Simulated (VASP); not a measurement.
# GdP2Ru2 (I4/mmm) in VASP: single point with PBE

Aim: the single point of GdP2Ru2 with PBE.

All numbers are computed with VASP 6.6.1; they aren't measurements. Logs are shortened: lines on timing, memory, paths and dates and some standing lists are left out, and cuts for length are marked.

## 1. The structure

It takes space group I4/mmm (No. 139, tetragonal). Conventional cell: a = 4.040 Å, b = 4.040 Å, c = 9.659 Å, α = 90.00°, β = 90.00°, γ = 90.00°. Gd (site symmetry 4/mmm) is surrounded by 8 P at 3.11 Å and 8 Ru at 3.15 Å. Around P (site symmetry 4mm) lie 4 Ru at 2.34 Å and 1 P at 2.46 Å. Ru (site symmetry -4m2) is surrounded by 4 P at 2.34 Å.

The cell comes from a database or a generator and needn't be the stable form of this composition.

## 2. Single point, PBE, collinear spin, typed start

INCAR reads:

```
PREC     = Accurate       # precision mode
ENCUT    = 520            # plane-wave cutoff, eV
EDIFF    = 1E-6           # SCF threshold, eV
ISMEAR   = 0              # smearing method
SIGMA    = 0.1            # smearing width, eV
LREAL    = F              # projectors in reciprocal space
LASPH    = T              # aspherical terms in the spheres
NELM     = 150            # most SCF steps
ALGO     = Normal         # electronic algorithm
ISIF     = 2              # what is computed and relaxed
LWAVE    = F              # write WAVECAR
LCHARG   = F              # write CHGCAR
ISPIN    = 2              # spin polarisation
MAGMOM   = 7 0 0 0 0      # initial moments
LORBIT   = 11             # projections on sites
LMAXMIX  = 6              # l up to which the mixer works
GGA      = PE             # functional
NBANDS   = 40             # bands
```

KPOINTS reads:

```
Automatic mesh
0
Gamma
  6 6 6
```

POSCAR reads:

```
GdP2Ru2
1.0
   -2.0202270000      2.0202270000      4.8294740000
    2.0202270000     -2.0202270000      4.8294740000
    2.0202270000      2.0202270000     -4.8294740000
Gd P Ru
1 2 2
Direct
    0.0000000000      0.0000000000      0.0000000000
    0.3724260000      0.3724260000      0.0000000000
    0.6275740000      0.6275740000      0.0000000000
    0.2500000000      0.7500000000      0.5000000000
    0.7500000000      0.2500000000      0.5000000000
```

Potentials or basis: VASP PAW PBE potentials, release 64 (Gd, P, Ru_pv).

On the command line:

```
$ cat potpaw_PBE.64/Gd/POTCAR potpaw_PBE.64/P/POTCAR potpaw_PBE.64/Ru_pv/POTCAR > POTCAR
$ mpirun -np 1 vasp_std > vasp.out
```

OUTCAR:

```text
PREC = Accurate
   ENCUT = 520
   EDIFF = 1E-6
   ISMEAR = 0
   LREAL = F
   LASPH = T
   NELM = 150
   ISIF = 2
   ISPIN = 2
   LORBIT = 11
   GGA = PE

 ion  position               nearest neighbor table
   1  0.000  0.000  0.000-   3 3.11   3 3.11   3 3.11   2 3.11   3 3.11   2 3.11   2 3.11   2 3.11
                             4 3.15   4 3.15   5 3.15   5 3.15   5 3.15   4 3.15   4 3.15   5 3.15
   2  0.372  0.372  0.000-   4 2.34   5 2.34   4 2.34   5 2.34   3 2.46   1 3.11   1 3.11   1 3.11
                             1 3.11
   3  0.628  0.628  0.000-   4 2.34   5 2.34   4 2.34   5 2.34   2 2.46   1 3.11   1 3.11   1 3.11
                             1 3.11
   4  0.250  0.750  0.500-   2 2.34   3 2.34   2 2.34   3 2.34   5 2.86   5 2.86   5 2.86   5 2.86
                             1 3.15   1 3.15   1 3.15   1 3.15
   5  0.750  0.250  0.500-   2 2.34   3 2.34   2 2.34   3 2.34   4 2.86   4 2.86   4 2.86   4 2.86
                             1 3.15   1 3.15   1 3.15   1 3.15

  LATTYP: Found a body centered tetragonal cell.
 ALAT       =     4.0404540000
 C/A-ratio  =     2.3905600707

  Lattice vectors:

 A1 = (  -2.0202270000,   2.0202270000,   4.8294740000)
 A2 = (   2.0202270000,  -2.0202270000,   4.8294740000)
 A3 = (   2.0202270000,   2.0202270000,  -4.8294740000)

Analysis of symmetry for initial positions (statically):
=====================================================================
 Subroutine PRICEL returns:
 Original cell was already a primitive cell.

 Routine SETGRP: Setting up the symmetry group for a
 body centered tetragonal supercell.

 Subroutine GETGRP returns: Found 16 space group operations
 (whereof 16 operations were pure point group operations)
 out of a pool of 16 trial point group operations.

The static configuration has the point symmetry D_4h.

Analysis of symmetry for dynamics (positions and initial velocities):
=====================================================================
 Subroutine PRICEL returns:
 Original cell was already a primitive cell.

 Routine SETGRP: Setting up the symmetry group for a
 body centered tetragonal supercell.

 Subroutine GETGRP returns: Found 16 space group operations
 (whereof 16 operations were pure point group operations)
 out of a pool of 16 trial point group operations.

The dynamic configuration has the point symmetry D_4h.

Analysis of structural, dynamic, and magnetic symmetry:
=====================================================================
 Subroutine PRICEL returns:
 Original cell was already a primitive cell.

 Routine SETGRP: Setting up the symmetry group for a
 body centered tetragonal supercell.

 Subroutine GETGRP returns: Found 16 space group operations
 (whereof 16 operations were pure point group operations)
 out of a pool of 16 trial point group operations.

The overall configuration has the point symmetry D_4h.

 Subroutine INISYM returns: Found 16 space group operations
 (whereof 16 operations are pure point group operations),
 and found     1 'primitive' translations

----------------------------------------------------------------------------------------

                                     Primitive cell

  volume of cell :      78.8425

  direct lattice vectors                    reciprocal lattice vectors
    -2.020227000  2.020227000  4.829474000     0.000000000  0.247496940  0.103530944
     2.020227000 -2.020227000  4.829474000     0.247496940  0.000000000  0.103530944
     2.020227000  2.020227000 -4.829474000     0.247496940  0.247496940  0.000000000

  length of vectors
     5.611279122  5.611279122  5.611279122     0.268278571  0.268278571  0.350013529

  position of ions in fractional coordinates (direct lattice)
     0.000000000  0.000000000  0.000000000
     0.372426000  0.372426000  0.000000000
     0.627574000  0.627574000  0.000000000
     0.250000000  0.750000000  0.500000000
     0.750000000  0.250000000  0.500000000

  ion indices of the primitive-cell ions
   primitive index   ion index
                 1           1
                 2           2
                 3           3
[... 28 lines left out ...]

 Following reciprocal coordinates:
            Coordinates               Weight
  0.000000  0.000000  0.000000      1.000000
  0.166667  0.000000  0.000000      8.000000
  0.333333 -0.000000  0.000000      8.000000
  0.500000  0.000000 -0.000000      4.000000
  0.166667  0.166667  0.000000      8.000000
  0.333333  0.166667  0.000000     16.000000
[... 16 lines left out ...]
 -0.333333 -0.333333  0.166667      8.000000
 -0.166667 -0.333333  0.166667      8.000000
 [... further k-points ...]
   k-points           NKPTS =     30   k-points in BZ     NKDIM =     30   number of bands    NBANDS=     40
   number of dos      NEDOS =    301   number of ions     NIONS =      5
   total plane-waves  NPLWV =  74088
   dimension x,y,z NGX =    42 NGY =   42 NGZ =   42
   dimension x,y,z NGXF=    84 NGYF=   84 NGZF=   84
   ions per type =               1   2   2
   NGX,Y,Z   is equivalent  to a cutoff of  12.44, 12.44, 12.44 a.u.
   NGXF,Y,Z  is equivalent  to a cutoff of  24.89, 24.89, 24.89 a.u.
 SYSTEM =  unknown system
   PREC   = accura    normal or accurate (medium, high low for compatibility)
   ISTART =      0    job   : 0-new  1-cont  2-samecut
   ICHARG =      2    charge: 1-file 2-atom 10-const
   ISPIN  =      2    spin polarized calculation?
   LNONCOLLINEAR =      F non collinear calculations
   LSORBIT =      F    spin-orbit coupling
   LASPH  =      T    aspherical Exc in radial PAW
   ENCUT  =  520.0 eV  38.22 Ry    6.18 a.u.  10.43 10.43 10.43*2*pi/ulx,y,z
   NELM   =    150;   NELMIN=  2; NELMDL= -5     # of ELM steps
   EDIFF  = 0.1E-05   stopping-criterion for ELM
   LREAL  =      F    real-space projection
   EDIFFG = 0.1E-04   stopping-criterion for IOM
   NSW    =      0    number of steps for IOM
   IBRION =     -1    ionic relax: 0-MD 1-quasi-New 2-CG
   NFREE  =      0    steps in history (QN), initial steepest desc. (CG)
   ISIF   =      2    stress and relaxation
   ISYM   =      2    0-nonsym 1-usesym 2-fastsym
   POTIM  = 0.5000    time-step for ionic-motion
   TEBEG  =    0.0;   TEEND  =   0.0 temperature during run
   PSTRESS=    0.0 pullay stress
   NELECT =      56.0000    total number of electrons
   NUPDOWN=      -1.0000    fix difference up-down
   EMIN   =  10.00;   EMAX   =-10.00  energy-range for DOS
   EFERMI =   0.00;   METHOD = LEGACY
   ISMEAR =     0;   SIGMA  =   0.10  broadening in eV -4-tet -1-fermi 0-gaus
   EFERMI_NEDOS =   21; number of points for ismear=-14 and -15
   IALGO  =     38    algorithm
   IMIX   =      4    mixing-type and parameters
     AMIX     =   0.40;   BMIX     =  1.00
     AMIX_MAG =   1.60;   BMIX_MAG =  1.00
  volume/ion in A,a.u.               =      15.77       106.41
  Fermi-wavevector in a.u.,A,eV,Ry     =   1.460666  2.760258 29.028626  2.133544
  Thomas-Fermi vector in A             =   2.577088
   LORBIT       =     11    0 simple, 1 ext, 2 COOP (PROOUT), +10 PAW based schemes
   GGA     = PE    functional components
   LHFCALC =     F    Hartree Fock is set to
   AEXX    =    0.0000 exact exchange contribution
   IVDW    =     0    specifies the selected vdW correction
   LEPSILON=     F    determine dielectric tensor
   LRPA    =     F    only Hartree local field effects (RPA)
 spin polarized calculation
 Gauss-broadening in eV      SIGMA  =   0.10
  energy-cutoff  :      520.00
  volume of cell :       78.84
 maximum number of plane-waves:      2155
 NGX is ok and might be reduce to    42
   NGX = 21   NGY = 21   NGZ = 21

 number of electron      56.0000002 magnetization       6.9671133

 Free energy of the ion-electron system (eV)
  ---------------------------------------------------
  ext. energy  EPLUGINS =         0.00000000
  ---------------------------------------------------
  free energy    TOTEN  =       -46.10193922 eV

  energy without entropy =      -46.09179505  energy(sigma->0) =      -46.09686714

 E-fermi :   9.7059     XC(G=0): -12.3519

 val. band max:        9.6757934663   @ k =   0.5000   0.0000  -0.0000
 cond. band min:       9.7373183476   @ k =   0.3333  -0.0000   0.0000
 fundamental gap:      0.0615248812
 Fermi energy:         9.7059472296

 spin component 1

 k-point     1 :       0.0000    0.0000    0.0000
  band No.  band energies     occupation
      1     -35.2889      1.00000
      2     -33.3944      1.00000
      3     -33.3944      1.00000
      4     -33.1083      1.00000
      5     -33.1012      1.00000
      6     -33.1012      1.00000
[... 1021 lines left out ...]
     39      13.9024      0.00000
     40      14.0583      0.00000

 [... further k-points ...]

 spin component 2

 k-point     1 :       0.0000    0.0000    0.0000
  band No.  band energies     occupation
      1     -33.3909      1.00000
      2     -33.3909      1.00000
      3     -33.1072      1.00000
      4     -33.0977      1.00000
      5     -33.0977      1.00000
      6     -33.0306      1.00000
[... 1021 lines left out ...]
     39      14.3924      0.00000
     40      14.5729      0.00000

 [... further k-points ...]
[... 5 lines left out ...]
  --------------------------------------------------------------------------------------
  -------------------------------------------------------------------------------------
  Total        1.3330966      1.3330966      1.2269226      0.0000000     -0.0000000     -0.0000000
  in kB       27.0901900     27.0901900     24.9326014      0.0000000     -0.0000000     -0.0000000
  external PRESSURE =      26.3709938 kB  Pullay stress =       0.0000000 kB

 VOLUME and BASIS-vectors are now :
 -----------------------------------------------------------------------------
  energy-cutoff  :      520.00
  volume of cell :       78.84
      direct lattice vectors                 reciprocal lattice vectors
    -2.020227000  2.020227000  4.829474000     0.000000000  0.247496940  0.103530944
     2.020227000 -2.020227000  4.829474000     0.247496940  0.000000000  0.103530944
     2.020227000  2.020227000 -4.829474000     0.247496940  0.247496940  0.000000000

 POSITION                                       TOTAL-FORCE (eV/Angst)
 -----------------------------------------------------------------------------------
      0.00000      0.00000      0.00000         0.000000      0.000000      0.000000
      0.00000      0.00000      3.59724        -0.000000     -0.000000      0.235188
      0.00000      0.00000      6.06170         0.000000      0.000000     -0.235188
      2.02023      0.00000      2.41474         0.000000      0.000000      0.000000
      0.00000      2.02023      2.41474         0.000000      0.000000      0.000000
 -----------------------------------------------------------------------------------
    total drift:                               -0.000000     -0.000000      0.000000

  FREE ENERGIE OF THE ION-ELECTRON SYSTEM (eV)
  ---------------------------------------------------
  free  energy   TOTEN  =       -46.1019392224 eV

  energy  without entropy=      -46.0917950508  energy(sigma->0) =      -46.09686714

 total charge

# of ion       s       p       d       f       tot
--------------------------------------------------
    1        2.026   5.619   0.541   7.040  15.227
    2        1.008   1.422   0.000   0.000   2.430
    3        1.008   1.422   0.000   0.000   2.430
    4        0.338   6.311   6.237   0.000  12.886
    5        0.338   6.311   6.237   0.000  12.886
--------------------------------------------------
tot          4.718  21.085  13.015   7.040  45.858

 magnetization (x)

# of ion       s       p       d       f       tot
--------------------------------------------------
    1       -0.006  -0.081   0.073   6.762   6.749
    2       -0.004  -0.008   0.000   0.000  -0.011
    3       -0.004  -0.008   0.000   0.000  -0.011
    4       -0.002  -0.002   0.004   0.000  -0.000
    5       -0.002  -0.002   0.004   0.000  -0.000
--------------------------------------------------
tot         -0.018  -0.101   0.081   6.762   6.725
```

It took 13 min on 1 thread of Intel Xeon Platinum 8488C (Sapphire Rapids), shared host; peak memory 0.42 GiB.

Results:

```
Free energy                                           : -46.1019 eV
Pressure                                              : 2.6 GPa
Largest force                                         : 0.235 eV/Å
Band gap on the k mesh                                : none (metal or under the smearing width)
Net moment                                            : 6.97 μB per cell
Site moments                                          : Gd +6.75; P -0.01; Ru -0.00 μB
Valence electrons inside the program's atomic spheres : Gd 15.23; P 2.43; Ru 12.89
```

Forces on the atoms (eV/Å):
```
Gd   0.000  0.000  0.000
P    0.000  0.000  0.235
P    0.000  0.000 -0.235
Ru   0.000  0.000  0.000
Ru   0.000  0.000  0.000
```

Caveat: the k mesh is coarse (spacing up to 0.37 Å⁻¹), so the values aren't converged; spin-orbit coupling is left out, which moves the levels of the heavy elements; a cell with one magnetic atom can't hold antiferromagnetic order, which such compounds often take; without U or exact exchange the f levels are misplaced, which can shift volumes. The state reached can hang on the start; a lower one may exist.
